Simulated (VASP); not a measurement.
# SrSnP (P4/nmm) in VASP: further runs, part 2 of 2

VASP 6.6.1.

## 3. Single point, PBEsol

INCAR reads:

```
SYSTEM = SrSnP
  ALGO = Normal
  EDIFF = 1E-6
  ENCUT = 520
  GGA = PS
  ISIF = 2
  ISMEAR = 1
  LASPH = .True.
  LCHARG = .True.
  LELF = .True.
  LREAL = .False.
  LVHAR = .True.
  LWAVE = .False.
  NBANDS = 38
  NELM = 80
  PREC = Accurate
  SIGMA = 0.1
```

KPOINTS reads:

```
k-points
0
Gamma
  3 3 2
  0 0 0
```

POSCAR reads:

```
SrSnP
1.0
    4.3811879600      0.0000000000      0.0000000000
    0.0000000000      4.3811879600      0.0000000000
    0.0000000000      0.0000000000      8.9822438000
Sr Sn P
2 2 2
Direct
    0.0000000000      0.5000000000      0.6674646100
    0.5000000000      0.0000000000      0.3325353900
    0.5000000000      0.0000000000      0.9473692400
    0.0000000000      0.5000000000      0.0526307600
    0.0000000000      0.5000000000      0.3260566400
    0.5000000000      0.0000000000      0.6739433600
```

Potentials or basis: VASP PAW PBE potentials, release 64 (Sr_sv, Sn_d, P).

The run is started by

```console
> cat potpaw_PBE.64/Sr_sv/POTCAR potpaw_PBE.64/Sn_d/POTCAR potpaw_PBE.64/P/POTCAR > POTCAR
> mpirun -np 1 vasp_std > vasp.out
```

OUTCAR:

```text
SYSTEM = SrSnP
   EDIFF = 1E-6
   ENCUT = 520
   GGA = PS
   ISIF = 2
   ISMEAR = 1
   LASPH = .True.
   LREAL = .False.
   NELM = 80
   PREC = Accurate

 ion  position               nearest neighbor table
   1  0.000  0.500  0.667-   5 3.07   6 3.10   6 3.10   6 3.10   6 3.10   4 3.46   3 3.99   3 3.99
                             3 3.99   3 3.99   2 4.32   2 4.32   2 4.32   2 4.32
   2  0.500  0.000  0.333-   6 3.07   5 3.10   5 3.10   5 3.10   5 3.10   3 3.46   4 3.99   4 3.99
                             4 3.99   4 3.99   1 4.32   1 4.32   1 4.32   1 4.32
   3  0.500  0.000  0.947-   6 2.46   4 3.24   4 3.24   4 3.24   4 3.24   2 3.46   1 3.99   1 3.99
                             1 3.99   1 3.99
   4  0.000  0.500  0.053-   5 2.46   3 3.24   3 3.24   3 3.24   3 3.24   1 3.46   2 3.99   2 3.99
                             2 3.99   2 3.99
   5  0.000  0.500  0.326-   4 2.46   1 3.07   2 3.10   2 3.10   2 3.10   2 3.10
   6  0.500  0.000  0.674-   3 2.46   2 3.07   1 3.10   1 3.10   1 3.10   1 3.10

  LATTYP: Found a simple tetragonal cell.
 ALAT       =     4.3811879600
 C/A-ratio  =     2.0501845349

  Lattice vectors:

 A1 = (   4.3811879600,   0.0000000000,   0.0000000000)
 A2 = (   0.0000000000,   4.3811879600,   0.0000000000)
 A3 = (   0.0000000000,   0.0000000000,   8.9822438000)

Analysis of symmetry for initial positions (statically):
=====================================================================
 Subroutine PRICEL returns:
 Original cell was already a primitive cell.

 Routine SETGRP: Setting up the symmetry group for a
 simple tetragonal supercell.

 Subroutine GETGRP returns: Found 16 space group operations
 (whereof  8 operations were pure point group operations)
 out of a pool of 16 trial point group operations.

The static configuration has the point symmetry D_2d.
 The point group associated with its full space group is D_4h.

Analysis of symmetry for dynamics (positions and initial velocities):
=====================================================================
[... 123 lines left out ...]
  Thomas-Fermi vector in A             =   2.275278
   LORBIT       =      0    0 simple, 1 ext, 2 COOP (PROOUT), +10 PAW based schemes
   GGA     = PS    functional components
   LHFCALC =     F    Hartree Fock is set to
   AEXX    =    0.0000 exact exchange contribution
   IVDW    =     0    specifies the selected vdW correction
   LEPSILON=     F    determine dielectric tensor
   LRPA    =     F    only Hartree local field effects (RPA)
 non-spin polarized calculation
 Methfessel and Paxton  Order N= 1 SIGMA  =   0.10
  energy-cutoff  :      520.00
  volume of cell :      172.41
 maximum number of plane-waves:      4669
 NGX is ok and might be reduce to    36
   NGX = 17   NGY = 17   NGZ = 33

 number of electron      57.9999999 magnetization

 Free energy of the ion-electron system (eV)
  ---------------------------------------------------
  ext. energy  EPLUGINS =         0.00000000
  ---------------------------------------------------
  free energy    TOTEN  =       -28.13459917 eV

  energy without entropy =      -28.13605454  energy(sigma->0) =      -28.13508429

 E-fermi :   4.7353     XC(G=0):  -9.3749

 val. band max:        4.4948663773   @ k =   0.0000   0.0000   0.0000
 cond. band min:       4.8197628317   @ k =   0.3333   0.0000   0.0000
 fundamental gap:      0.3248964544
 Fermi energy:         4.7353332037

 k-point     1 :       0.0000    0.0000    0.0000
  band No.  band energies     occupation
      1     -30.4902      2.00000
      2     -30.4805      2.00000
      3     -17.0585      2.00000
      4     -16.9937      2.00000
      5     -16.9345      2.00000
      6     -16.9012      2.00000
[... 235 lines left out ...]
     37       9.6056      0.00000
     38       9.6918      0.00000

------------------------ aborting loop because EDIFF is reached ----------------------------------------

  FORCE on cell =-STRESS in cart. coord.  units (eV):
  Direction    XX          YY          ZZ          XY          YZ          ZX
  --------------------------------------------------------------------------------------
  -------------------------------------------------------------------------------------
  Total       -1.2749860     -1.2749860     -1.0653805      0.0000000      0.0000000      0.0000000
  in kB      -11.8480642    -11.8480642     -9.9002629      0.0000000      0.0000000      0.0000000
  external PRESSURE =     -11.1987971 kB  Pullay stress =       0.0000000 kB

 VOLUME and BASIS-vectors are now :
 -----------------------------------------------------------------------------
  energy-cutoff  :      520.00
  volume of cell :      172.41
      direct lattice vectors                 reciprocal lattice vectors
     4.381187960  0.000000000  0.000000000     0.228248596  0.000000000  0.000000000
     0.000000000  4.381187960  0.000000000     0.000000000  0.228248596  0.000000000
     0.000000000  0.000000000  8.982243800     0.000000000  0.000000000  0.111330757

 POSITION                                       TOTAL-FORCE (eV/Angst)
 -----------------------------------------------------------------------------------
      0.00000      2.19059      5.99533         0.000000     -0.000000      0.001534
      2.19059      0.00000      2.98691         0.000000      0.000000     -0.001534
      2.19059      0.00000      8.50950         0.000000      0.000000      0.106935
      0.00000      2.19059      0.47274         0.000000      0.000000     -0.106935
      0.00000      2.19059      2.92872         0.000000      0.000000      0.105603
      2.19059      0.00000      6.05352         0.000000      0.000000     -0.105603
 -----------------------------------------------------------------------------------
    total drift:                                0.000000      0.000000     -0.000000

  FREE ENERGIE OF THE ION-ELECTRON SYSTEM (eV)
  ---------------------------------------------------
  free  energy   TOTEN  =       -28.1345991663 eV

  energy  without entropy=      -28.1360545436  energy(sigma->0) =      -28.13508429
```

OSZICAR:

```text
N       E                     dE             d eps       ncg     rms          rms(c)
DAV:   1     0.582589782838E+03    0.58259E+03   -0.26894E+04   462   0.174E+03
DAV:   2     0.529288286891E+02   -0.52966E+03   -0.51107E+03   478   0.496E+02
DAV:   3    -0.248765614552E+02   -0.77805E+02   -0.76566E+02   616   0.168E+02
DAV:   4    -0.294222556913E+02   -0.45457E+01   -0.45170E+01   648   0.397E+01
DAV:   5    -0.296236164704E+02   -0.20136E+00   -0.20059E+00   784   0.685E+00    0.255E+01
DAV:   6    -0.281308978034E+02    0.14927E+01   -0.41566E+00   606   0.911E+00    0.157E+01
DAV:   7    -0.281711358145E+02   -0.40238E-01   -0.16590E+00   544   0.473E+00    0.337E+00
DAV:   8    -0.281340168105E+02    0.37119E-01   -0.36541E-01   598   0.252E+00    0.852E-01
DAV:   9    -0.281342028192E+02   -0.18601E-03   -0.48286E-02   544   0.799E-01    0.242E-01
DAV:  10    -0.281351500645E+02   -0.94725E-03   -0.40539E-03   632   0.269E-01    0.124E-01
DAV:  11    -0.281345852204E+02    0.56484E-03   -0.30993E-04   624   0.923E-02    0.460E-02
DAV:  12    -0.281345968328E+02   -0.11612E-04   -0.41979E-05   668   0.325E-02    0.247E-02
DAV:  13    -0.281345992455E+02   -0.24127E-05   -0.12971E-05   504   0.162E-02    0.382E-03
DAV:  14    -0.281345991663E+02    0.79169E-07   -0.17664E-06   392   0.673E-03
   1 F= -.28134599E+02 E0= -.28135084E+02  d E =0.145538E-02
```

Wall time 2.4 min (1 thread of AMD EPYC, shared host); peak memory 0.26 GiB.

What came out:

* Free energy: -28.1346 eV
* Pressure: -1.1 GPa
* Largest force: 0.107 eV/Å
* Band gap on the k mesh: zero (bands 29 and 30 overlap by 1.43 eV)

Forces in eV/Å, atoms in the order of the input:
```
Sr   0.000  0.000  0.002
Sr   0.000  0.000 -0.002
Sn   0.000  0.000  0.107
Sn   0.000  0.000 -0.107
P    0.000  0.000  0.106
P    0.000  0.000 -0.106
```

Levels at points of the mesh, in eV from the Fermi level:
```tsv
k point	band 25	band 26	band 27	band 28	band 29	band 30	band 31	band 32	band 33	band 34
(0.00, 0.00, 0.00)	-1.92	-1.87	-0.84	-0.84	-0.24	-0.24	0.77	1.77	2.37	3.01
(0.00, 0.00, 0.50)	-1.93	-1.60	-1.05	-1.05	0.26	0.26	0.33	0.88	1.51	2.51
```

Caveat: the k points lie up to 0.48 Å⁻¹ apart, too coarse for converged energies and pressures of a metal; the PAW data sets were made with another functional, which shifts forces and pressure a little; spin-orbit coupling is left out, which moves the levels of the heavy elements.

## 4. Single point, PBEsol

INCAR reads:

```
SYSTEM = SrSnP
PREC     = Accurate       ! precision mode
ENCUT    = 520            ! plane-wave cutoff, eV
EDIFF    = 1E-6           ! SCF threshold, eV
ISMEAR   = 1              ! smearing method
SIGMA    = 0.1            ! smearing width, eV
LREAL    = .FALSE.        ! projectors in reciprocal space
LASPH    = .TRUE.         ! aspherical terms in the spheres
NELM     = 100            ! most SCF steps
ALGO     = Normal         ! electronic algorithm
ISIF     = 2              ! what is computed and relaxed
LWAVE    = .FALSE.        ! write WAVECAR
LCHARG   = .FALSE.        ! write CHGCAR
GGA      = PS             ! functional
NBANDS   = 38             ! bands
```

KPOINTS reads:

```
Automatic mesh
0
G
  4 4 2
  0 0 0
```

POSCAR is that of step 3.

The run is started by

```console
> cat potpaw_PBE.64/Sr_sv/POTCAR potpaw_PBE.64/Sn_d/POTCAR potpaw_PBE.64/P/POTCAR > POTCAR
> mpirun -np 1 vasp_std > vasp.out
```

It took 3.7 min on 1 thread of AMD EPYC, shared host; peak memory 0.29 GiB.

The run converged. Its results:

```yaml
Free_energy: -28.2613 eV
Pressure: -1.4 GPa
Largest_force: 0.153 eV/Å
Band_gap_on_the_k_mesh: zero (bands 29 and 30 overlap by 2.91 eV)
```

Forces on the atoms (eV/Å):
```
Sr   0.000  0.000 -0.022
Sr   0.000  0.000  0.022
Sn   0.000  0.000  0.087
Sn   0.000  0.000 -0.087
P    0.000  0.000  0.153
P    0.000  0.000 -0.153
```

Stress tensor (GPa, compression positive):
```
-1.75  0.00  0.00
 0.00 -1.75  0.00
 0.00  0.00 -0.77
```

Levels at points of the mesh, in eV from the Fermi level:
```csv
k point,band 26,band 27,band 28,band 29,band 30,band 31,band 32,band 33
"(0.00, 0.00, 0.00)",-1.72,-0.64,-0.64,-0.05,-0.05,0.97,1.98,2.55
"(0.50, 0.00, 0.00)",-2.03,-1.67,-1.67,1.23,1.23,1.25,1.25,2.67
"(0.50, 0.50, 0.00)",-2.40,-1.70,-1.70,-1.52,-1.52,2.41,2.41,2.86
"(0.00, 0.00, 0.50)",-1.45,-0.85,-0.85,0.45,0.45,0.52,1.09,1.70
"(0.50, 0.00, 0.50)",-2.60,-1.69,-1.69,1.38,1.38,1.79,1.79,2.08
"(0.50, 0.50, 0.50)",-2.07,-1.89,-1.89,-0.67,-0.67,0.77,0.77,2.09
```

Caveat: the PAW data sets were made with another functional, which shifts forces and pressure a little; spin-orbit coupling is left out, which moves the levels of the heavy elements.

## 5. Single point, PBEsol

INCAR reads:

```
SYSTEM = SrSnP
  PREC = Accurate
  ENCUT = 520
  EDIFF = 1E-7
  ISMEAR = 1
  SIGMA = 0.1
  LREAL = .FALSE.
  LASPH = .TRUE.
  NELM = 60
  ALGO = Normal
  ISIF = 2
  LWAVE = .FALSE.
  LCHARG = .TRUE.
  GGA = PS
  LELF = .TRUE.
  LVHAR = .TRUE.
  NBANDS = 38
```

KPOINTS reads:

```
regular mesh
0
G
  5 5 3
  0 0 0
```

POSCAR is that of step 4.

The run is started by

```console
> cat potpaw_PBE.64/Sr_sv/POTCAR potpaw_PBE.64/Sn_d/POTCAR potpaw_PBE.64/P/POTCAR > POTCAR
> mpirun -np 1 vasp_std > vasp.out
```

Run time: 4.4 min. Hardware: 1 thread of AMD EPYC, shared host; peak memory 0.29 GiB.

Results (log left out):

```yaml
Free_energy: -28.2333 eV
Pressure: -1.5 GPa
Largest_force: 0.156 eV/Å
Band_gap_on_the_k_mesh: zero (bands 29 and 30 overlap by 2.18 eV)
```

Forces on the atoms (eV/Å):
```
Sr   0.000  0.000 -0.024
Sr   0.000  0.000  0.024
Sn   0.000  0.000  0.039
Sn   0.000  0.000 -0.039
P    0.000  0.000  0.156
P    0.000  0.000 -0.156
```

Stress tensor (GPa, compression positive):
```
-1.59  0.00  0.00
 0.00 -1.59  0.00
 0.00  0.00 -1.22
```

Levels at points of the mesh, in eV from the Fermi level:
```
           k point  band 27  band 28  band 29  band 30  band 31  band 32
(0.00, 0.00, 0.00)    -0.67    -0.67    -0.08    -0.08     0.96     1.96
```

Caveat: the PAW data sets were made with another functional, which shifts forces and pressure a little; spin-orbit coupling is left out, which moves the levels of the heavy elements.

## 6. The runs side by side

| k mesh | gap on the mesh (eV) | pressure (GPa) | largest force (eV/Å) |
| --- | --- | --- | --- |
| 2 × 2 × 1 | none | -1.5 | 0.32 |
| 3 × 3 × 2 | none | -1.1 | 0.11 |
| 4 × 4 × 2 | none | -1.4 | 0.15 |
| 5 × 5 × 3 | none | -1.5 | 0.16 |

Alike in all rows: task single point; level PBEsol; potentials or basis VASP PAW PBE potentials, release 64 (Sr_sv, Sn_d, P); no spin polarisation; cell as given; cutoff (eV) 520; smearing methfessel-paxton 0.1 eV.

Caveats: some runs use coarse meshes; the PAW data sets were made with another functional, which shifts forces and pressure a little; spin-orbit coupling is left out, which moves the levels of the heavy elements.

Absolute energies hang on the potentials; compare differences alone.
